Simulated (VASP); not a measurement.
# Gd2TeO2 (I4/mmm) in VASP: single point with LDA+U

Aim: the single point of Gd2TeO2 with LDA+U.

Program: VASP 6.6.1. These are calculated values, not measurements. Logs are shortened: lines on timing, memory, paths and dates and some standing lists are left out, and cuts for length are marked.

## 1. The cell of the first run

The structure is tetragonal, space group I4/mmm (No. 139). The conventional cell has a = 3.962 Å, b = 3.962 Å, c = 12.532 Å, α = 90.00°, β = 90.00°, γ = 90.00°. Gd (site symmetry 4mm) has 4 O at 2.28 Å within 3.0 Å. Within 4.5 Å of Te (site symmetry 4/mmm) lie 10 Gd at 3.45 to 4.25 Å and 8 O at 3.71 Å and 4 Te at 3.96 Å. O (site symmetry -4m2) has 4 Gd at 2.28 Å and 4 O at 2.80 Å within 3.0 Å.

## 2. Single point, LDA+U, collinear spin, ferromagnetic start

INCAR reads:

```
SYSTEM = Gd2TeO2
PREC = Accurate
ENCUT = 520
EDIFF = 1E-7
ISMEAR = -1
SIGMA = 0.05
LREAL = .False.
LASPH = .True.
NELM = 150
ALGO = Normal
ISIF = 2
LWAVE = .False.
LCHARG = .True.
ISPIN = 2
MAGMOM = 7 7 0 0 0
LORBIT = 11
LMAXMIX = 6
LDAU = .True.
LDAUTYPE = 2
LDAUL = 3 -1 -1
LDAUU = 6 0 0
LDAUJ = 0 0 0
LDAUPRINT = 1
GGA = CA
LVHAR = .True.
NBANDS = 39
KPAR = 4
```

KPOINTS reads:

```
regular mesh
0
Gamma
  10 10 10
  0 0 0
```

POSCAR reads:

```
Gd2TeO2
1.0
   -1.9810000000      1.9810000000      6.2660000000
    1.9810000000     -1.9810000000      6.2660000000
    1.9810000000      1.9810000000     -6.2660000000
Gd Te O
2 1 2
Direct
    0.3393300000      0.3393300000      0.0000000000
    0.6606700000      0.6606700000      0.0000000000
    0.0000000000      0.0000000000      0.0000000000
    0.2500000000      0.7500000000      0.5000000000
    0.7500000000      0.2500000000      0.5000000000
```

Potentials or basis: VASP PAW PBE potentials, release 64 (Gd, Te, O).

Launch:

```bash
cat potpaw_PBE.64/Gd/POTCAR potpaw_PBE.64/Te/POTCAR potpaw_PBE.64/O/POTCAR > POTCAR
mpirun -np 4 vasp_std > vasp.out
```

OUTCAR:

```text
SYSTEM = Gd2TeO2
   PREC = Accurate
   ENCUT = 520
   EDIFF = 1E-7
   ISMEAR = -1
   LREAL = .False.
   LASPH = .True.
   NELM = 150
   ISIF = 2
   ISPIN = 2
   LORBIT = 11
   GGA = CA

 ion  position               nearest neighbor table
   1  0.339  0.339  0.000-   4 2.28   5 2.28   4 2.28   5 2.28   3 3.45   3 3.45   3 3.45   3 3.45

   2  0.661  0.661  0.000-   4 2.28   5 2.28   4 2.28   5 2.28   3 3.45   3 3.45   3 3.45   3 3.45

   3  0.000  0.000  0.000-   1 3.45   2 3.45   2 3.45   2 3.45   2 3.45   1 3.45   1 3.45   1 3.45

   4  0.250  0.750  0.500-   1 2.28   2 2.28   1 2.28   2 2.28
   5  0.750  0.250  0.500-   1 2.28   2 2.28   1 2.28   2 2.28

  LATTYP: Found a body centered tetragonal cell.
 ALAT       =     3.9620000000
 C/A-ratio  =     3.1630489652

  Lattice vectors:

 A1 = (  -1.9810000000,   1.9810000000,   6.2660000000)
 A2 = (   1.9810000000,  -1.9810000000,   6.2660000000)
 A3 = (   1.9810000000,   1.9810000000,  -6.2660000000)

Analysis of symmetry for initial positions (statically):
=====================================================================
 Subroutine PRICEL returns:
 Original cell was already a primitive cell.

 Routine SETGRP: Setting up the symmetry group for a
 body centered tetragonal supercell.

 Subroutine GETGRP returns: Found 16 space group operations
 (whereof 16 operations were pure point group operations)
 out of a pool of 16 trial point group operations.

The static configuration has the point symmetry D_4h.

Analysis of symmetry for dynamics (positions and initial velocities):
=====================================================================
 Subroutine PRICEL returns:
 Original cell was already a primitive cell.

 Routine SETGRP: Setting up the symmetry group for a
 body centered tetragonal supercell.

 Subroutine GETGRP returns: Found 16 space group operations
 (whereof 16 operations were pure point group operations)
 out of a pool of 16 trial point group operations.

The dynamic configuration has the point symmetry D_4h.

Analysis of structural, dynamic, and magnetic symmetry:
=====================================================================
 Subroutine PRICEL returns:
 Original cell was already a primitive cell.

 Routine SETGRP: Setting up the symmetry group for a
 body centered tetragonal supercell.

 Subroutine GETGRP returns: Found 16 space group operations
 (whereof 16 operations were pure point group operations)
[... 189 lines left out ...]
  o =  0.9962  v =  0.0000 -0.0000  0.0000  0.0000  0.0000  1.0000 -0.0000  0.0000  0.0000  0.0000  0.0000  0.0000  0.0000  0.0000      0.0000  0.0000  0.0000  0.0000  0.0000  0.0000  0.0000  0.0000  0.0000  0.0000  0.0000  0.0000  0.0000  0.0000

atom =   2  type =  1  l = 3

 onsite density matrix

spin component  1

  0.9937 -0.0000  0.0007 -0.0000 -0.0000 -0.0000  0.0000
 -0.0000  0.9926 -0.0000  0.0000 -0.0000  0.0000 -0.0000
  0.0007 -0.0000  0.9919 -0.0000 -0.0000 -0.0000 -0.0000
 -0.0000  0.0000 -0.0000  0.9918  0.0000  0.0000 -0.0000
 -0.0000 -0.0000 -0.0000  0.0000  0.9919  0.0000 -0.0007
 -0.0000  0.0000 -0.0000  0.0000  0.0000  0.9962 -0.0000
  0.0000 -0.0000 -0.0000 -0.0000 -0.0007 -0.0000  0.9937

spin component  2

  0.0089 -0.0000  0.0012  0.0000  0.0000  0.0000  0.0000
 -0.0000  0.0078  0.0000  0.0000  0.0000 -0.0000  0.0000
  0.0012  0.0000  0.0049 -0.0000  0.0000 -0.0000  0.0000
  0.0000  0.0000 -0.0000  0.0066  0.0000  0.0000  0.0000
  0.0000  0.0000  0.0000  0.0000  0.0049  0.0000 -0.0012
  0.0000 -0.0000 -0.0000  0.0000  0.0000  0.0158  0.0000
  0.0000  0.0000  0.0000  0.0000 -0.0012  0.0000  0.0089

 occupancies and eigenvectors

  o =  0.0045  v =  0.0000  0.0000  0.0000  0.0000  0.0000  0.0000  0.0000  0.2699  0.0000 -0.9629 -0.0000 -0.0000 -0.0000 -0.0000      0.0000  0.0000  0.0000  0.0000  0.0000  0.0000  0.0000  0.0000  0.0000  0.0000  0.0000  0.0000  0.0000  0.0000
  o =  0.0045  v =  0.0000  0.0000  0.0000  0.0000  0.0000  0.0000  0.0000  0.0000 -0.0000 -0.0000  0.0000  0.9629 -0.0000  0.2699      0.0000  0.0000  0.0000  0.0000  0.0000  0.0000  0.0000  0.0000  0.0000  0.0000  0.0000  0.0000  0.0000  0.0000
  o =  0.0066  v =  0.0000  0.0000  0.0000  0.0000  0.0000  0.0000  0.0000  0.0000 -0.0000  0.0000 -1.0000  0.0000  0.0000 -0.0000      0.0000  0.0000  0.0000  0.0000  0.0000  0.0000  0.0000  0.0000  0.0000  0.0000  0.0000  0.0000  0.0000  0.0000
  o =  0.0078  v =  0.0000  0.0000  0.0000  0.0000  0.0000  0.0000  0.0000  0.0000 -1.0000  0.0000  0.0000  0.0000  0.0000 -0.0000      0.0000  0.0000  0.0000  0.0000  0.0000  0.0000  0.0000  0.0000  0.0000  0.0000  0.0000  0.0000  0.0000  0.0000
  o =  0.0092  v =  0.0000  0.0000  0.0000  0.0000  0.0000  0.0000  0.0000  0.0000 -0.0000 -0.0000 -0.0000 -0.2699 -0.0000  0.9629      0.0000  0.0000  0.0000  0.0000  0.0000  0.0000  0.0000  0.0000  0.0000  0.0000  0.0000  0.0000  0.0000  0.0000
  o =  0.0092  v =  0.0000  0.0000  0.0000  0.0000  0.0000  0.0000  0.0000 -0.9629  0.0000 -0.2699 -0.0000 -0.0000 -0.0000 -0.0000      0.0000  0.0000  0.0000  0.0000  0.0000  0.0000  0.0000  0.0000  0.0000  0.0000  0.0000  0.0000  0.0000  0.0000
  o =  0.0158  v =  0.0000  0.0000  0.0000  0.0000  0.0000  0.0000  0.0000  0.0000  0.0000 -0.0000  0.0000  0.0000  1.0000  0.0000      0.0000  0.0000  0.0000  0.0000  0.0000  0.0000  0.0000  0.0000  0.0000  0.0000  0.0000  0.0000  0.0000  0.0000
  o =  0.9917  v =  0.3112  0.0000 -0.9503  0.0000  0.0000  0.0000 -0.0000  0.0000  0.0000  0.0000  0.0000  0.0000  0.0000  0.0000      0.0000  0.0000  0.0000  0.0000  0.0000  0.0000  0.0000  0.0000  0.0000  0.0000  0.0000  0.0000  0.0000  0.0000
  o =  0.9917  v =  0.0000 -0.0000  0.0000  0.0000  0.9503  0.0000  0.3112  0.0000  0.0000  0.0000  0.0000  0.0000  0.0000  0.0000      0.0000  0.0000  0.0000  0.0000  0.0000  0.0000  0.0000  0.0000  0.0000  0.0000  0.0000  0.0000  0.0000  0.0000
  o =  0.9918  v =  0.0000  0.0000  0.0000  1.0000 -0.0000 -0.0000 -0.0000  0.0000  0.0000  0.0000  0.0000  0.0000  0.0000  0.0000      0.0000  0.0000  0.0000  0.0000  0.0000  0.0000  0.0000  0.0000  0.0000  0.0000  0.0000  0.0000  0.0000  0.0000
  o =  0.9926  v =  0.0000 -1.0000 -0.0000  0.0000 -0.0000  0.0000  0.0000  0.0000  0.0000  0.0000  0.0000  0.0000  0.0000  0.0000      0.0000  0.0000  0.0000  0.0000  0.0000  0.0000  0.0000  0.0000  0.0000  0.0000  0.0000  0.0000  0.0000  0.0000
  o =  0.9939  v = -0.9503  0.0000 -0.3112  0.0000  0.0000  0.0000 -0.0000  0.0000  0.0000  0.0000  0.0000  0.0000  0.0000  0.0000      0.0000  0.0000  0.0000  0.0000  0.0000  0.0000  0.0000  0.0000  0.0000  0.0000  0.0000  0.0000  0.0000  0.0000
  o =  0.9939  v =  0.0000 -0.0000  0.0000 -0.0000  0.3112  0.0000 -0.9503  0.0000  0.0000  0.0000  0.0000  0.0000  0.0000  0.0000      0.0000  0.0000  0.0000  0.0000  0.0000  0.0000  0.0000  0.0000  0.0000  0.0000  0.0000  0.0000  0.0000  0.0000
  o =  0.9962  v =  0.0000 -0.0000 -0.0000 -0.0000  0.0000 -1.0000 -0.0000  0.0000  0.0000  0.0000  0.0000  0.0000  0.0000  0.0000      0.0000  0.0000  0.0000  0.0000  0.0000  0.0000  0.0000  0.0000  0.0000  0.0000  0.0000  0.0000  0.0000  0.0000

 number of electron      54.0000001 magnetization      14.0000005

 Free energy of the ion-electron system (eV)
  ---------------------------------------------------
  ext. energy  EPLUGINS =         0.00000000
  ---------------------------------------------------
  free energy    TOTEN  =       -52.92464313 eV

  energy without entropy =      -52.92464220  energy(sigma->0) =      -52.92464266

 E-fermi :   4.8431     XC(G=0): -10.8803

 val. band max:        4.2962424620   @ k =  -0.2000   0.2000   0.2000
 cond. band min:       5.3763352042   @ k =   0.5000   0.5000  -0.0000
 fundamental gap:      1.0800927422
 Fermi energy:         4.8430913045

 spin component 1

 k-point     1 :       0.0000    0.0000    0.0000
  band No.  band energies     occupation
      1     -40.0637      1.00000
      2     -39.9980      1.00000
      3     -18.4000      1.00000
      4     -17.6880      1.00000
      5     -17.6880      1.00000
      6     -17.4996      1.00000
[... 2009 lines left out ...]
     38       8.8131      0.00000
     39       9.8020      0.00000

 [... further k-points ...]

------------------------ aborting loop because EDIFF is reached ----------------------------------------

  FORCE on cell =-STRESS in cart. coord.  units (eV):
  Direction    XX          YY          ZZ          XY          YZ          ZX
  --------------------------------------------------------------------------------------
  -------------------------------------------------------------------------------------
  Total       -2.9360134     -2.9360134     -2.2141326      0.0000000      0.0000000      0.0000000
  in kB      -47.8243721    -47.8243721    -36.0657418      0.0000000      0.0000000      0.0000000
  external PRESSURE =     -43.9048286 kB  Pullay stress =       0.0000000 kB

 VOLUME and BASIS-vectors are now :
 -----------------------------------------------------------------------------
  energy-cutoff  :      520.00
  volume of cell :       98.36
      direct lattice vectors                 reciprocal lattice vectors
    -1.981000000  1.981000000  6.266000000     0.000000000  0.252397779  0.079795723
     1.981000000 -1.981000000  6.266000000     0.252397779  0.000000000  0.079795723
     1.981000000  1.981000000 -6.266000000     0.252397779  0.252397779  0.000000000

 POSITION                                       TOTAL-FORCE (eV/Angst)
 -----------------------------------------------------------------------------------
      0.00000      0.00000      4.25248        -0.000000     -0.000000     -0.330394
      0.00000      0.00000      8.27952        -0.000000     -0.000000      0.330394
      0.00000      0.00000      0.00000         0.000000      0.000000     -0.000000
      1.98100     -0.00000      3.13300         0.000000      0.000000      0.000000
     -0.00000      1.98100      3.13300         0.000000      0.000000     -0.000000
 -----------------------------------------------------------------------------------
    total drift:                               -0.000000      0.000000      0.000000

  FREE ENERGIE OF THE ION-ELECTRON SYSTEM (eV)
  ---------------------------------------------------
  free  energy   TOTEN  =       -52.9246431302 eV

  energy  without entropy=      -52.9246421988  energy(sigma->0) =      -52.92464266

 total charge

# of ion       s       p       d       f       tot
--------------------------------------------------
    1        2.025   5.610   0.503   7.001  15.139
    2        2.025   5.610   0.503   7.001  15.139
    3        1.355   2.103   0.010   0.000   3.468
    4        1.549   3.473   0.000   0.000   5.022
    5        1.549   3.473   0.000   0.000   5.022
--------------------------------------------------
tot          8.502  20.269   1.016  14.002  43.790

 magnetization (x)

# of ion       s       p       d       f       tot
--------------------------------------------------
    1       -0.003  -0.064   0.043   6.889   6.865
    2       -0.003  -0.064   0.043   6.889   6.865
    3       -0.001  -0.026   0.000   0.000  -0.026
    4       -0.003  -0.027   0.000   0.000  -0.031
    5       -0.003  -0.027   0.000   0.000  -0.031
--------------------------------------------------
tot         -0.014  -0.210   0.087  13.779  13.642
```

It took 27 min on 4 MPI ranks of Intel Xeon Platinum 8259CL at 2.50GHz (Skylake/Cascade Lake), shared host; peak memory 0.84 GiB.

What came out:

```yaml
Free_energy: -52.9246 eV
Pressure: -4.4 GPa
Largest_force: 0.330 eV/Å
Band_gap_on_the_k_mesh: 1.08 eV (least direct gap 1.93 eV)
Net_moment: 14.00 μB per cell
Site_moments: Gd +6.87; Te -0.03; O -0.03 μB
Valence_electrons_inside_the_program's_atomic_spheres: Gd 15.14; Te 3.47; O 5.02
```

Forces on the atoms (eV/Å):
```
Gd   0.000  0.000 -0.330
Gd   0.000  0.000  0.330
Te   0.000  0.000  0.000
O    0.000  0.000  0.000
O    0.000  0.000  0.000
```

Levels at points of the mesh, in eV from the valence-band top:
Spin up:
```
           k point  band 30  band 31  band 32  band 33  band 34  band 35  band 36  band 37  band 38  band 39
(0.00, 0.00, 0.00)    -2.78    -2.78    -0.99    -0.26    -0.26     1.74     2.94     3.47     3.90     4.25
(0.50, 0.00, 0.00)    -4.09    -3.39    -2.74    -1.78    -0.06     3.00     3.04     3.40     3.53     3.96
(0.50, 0.50, 0.00)    -2.85    -2.85    -2.85    -2.61    -1.28     1.08     2.47     2.58     3.14     4.15
(0.50, 0.50, 0.50)    -2.65    -2.65    -2.58    -0.45    -0.45     1.50     2.71     3.02     4.41     4.58
```
Spin down:
```csv
k point,band 16,band 17,band 18,band 19,band 20,band 21,band 22,band 23,band 24,band 25
"(0.00, 0.00, 0.00)",-2.92,-2.92,-1.05,-0.24,-0.24,2.10,3.07,3.19,3.23,3.32
"(0.50, 0.00, 0.00)",-4.04,-3.52,-2.75,-1.71,-0.08,3.00,3.03,3.20,3.42,3.54
"(0.50, 0.50, 0.00)",-3.04,-3.04,-2.95,-2.74,-1.35,1.51,2.87,3.13,3.17,3.54
"(0.50, 0.50, 0.50)",-2.79,-2.79,-2.57,-0.43,-0.43,1.81,2.45,3.32,3.49,3.67
```

Eigenvalues of the final occupation matrices:
```tsv
site	spin	trace	eigenvalues
site 1 f	1	6.95	0.99 0.99 0.99 0.99 0.99 0.99 1.00
site 1 f	2	0.06	0.00 0.00 0.01 0.01 0.01 0.01 0.02
site 2 f	1	6.95	0.99 0.99 0.99 0.99 0.99 0.99 1.00
site 2 f	2	0.06	0.00 0.00 0.01 0.01 0.01 0.01 0.02
```

Caveat: the cell stands under tension; the PAW data sets were made with another functional, which shifts forces and pressure a little; spin-orbit coupling is left out, which moves the levels of the heavy elements.
